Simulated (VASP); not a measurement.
# SnBi3: single point with PBEsol

SnBi3:

```
Sn Bi
1.0
    -2.32842    2.32842    5.46255
     2.32842   -2.32842    5.46255
     2.32842    2.32842   -5.46255
Sn Bi
1 3
Direct
  0.00000 0.00000 0.00000
  0.50000 0.50000 0.00000
  0.25000 0.75000 0.50000
  0.75000 0.25000 0.50000
```

```json
{
  "Program": "VASP 6.6.1",
  "Task": "single point",
  "Functional": "PBEsol",
  "Potentials or basis": "VASP PAW PBE potentials, release 64 (Sn_d, Bi_d)",
  "Cutoff": "520 eV",
  "k mesh": "14 × 14 × 14",
  "Occupations": "gaussian, width 0.15 eV",
  "Spin": "no spin polarisation",
  "Dipole correction": "no",
  "Further INCAR settings": "ALGO = Normal; EDIFF = 1e-06; NBANDS = 38"
}
```

The pressure is 0.0 GPa.

Stress tensor (GPa, compression positive):
```
 0.17  0.00  0.00
 0.00  0.17  0.00
 0.00  0.00 -0.45
```

Levels at points of the mesh, in eV from the Fermi level:
| k point | band 27 | band 28 | band 29 | band 30 | band 31 | band 32 |
| --- | --- | --- | --- | --- | --- | --- |
| (0.00, 0.00, 0.00) | -2.92 | -2.35 | -2.35 | -0.45 | -0.12 | 2.09 |
| (0.50, 0.00, 0.00) | -1.80 | -1.41 | -0.61 | -0.19 | 0.03 | 0.55 |
| (0.50, 0.50, 0.00) | -3.40 | -3.28 | -1.43 | -1.03 | 2.37 | 2.65 |
| (0.50, 0.50, 0.50) | -0.52 | -0.36 | -0.36 | -0.29 | 0.62 | 1.24 |

It took 13 min on 1 thread of AMD EPYC 9R45 96-Core Processor (Zen 5) (shared host), peak memory 0.94 GiB.

Caveat: the PAW data sets were made with another functional, which shifts forces and pressure a little; spin-orbit coupling is left out, which moves the levels of the heavy elements.
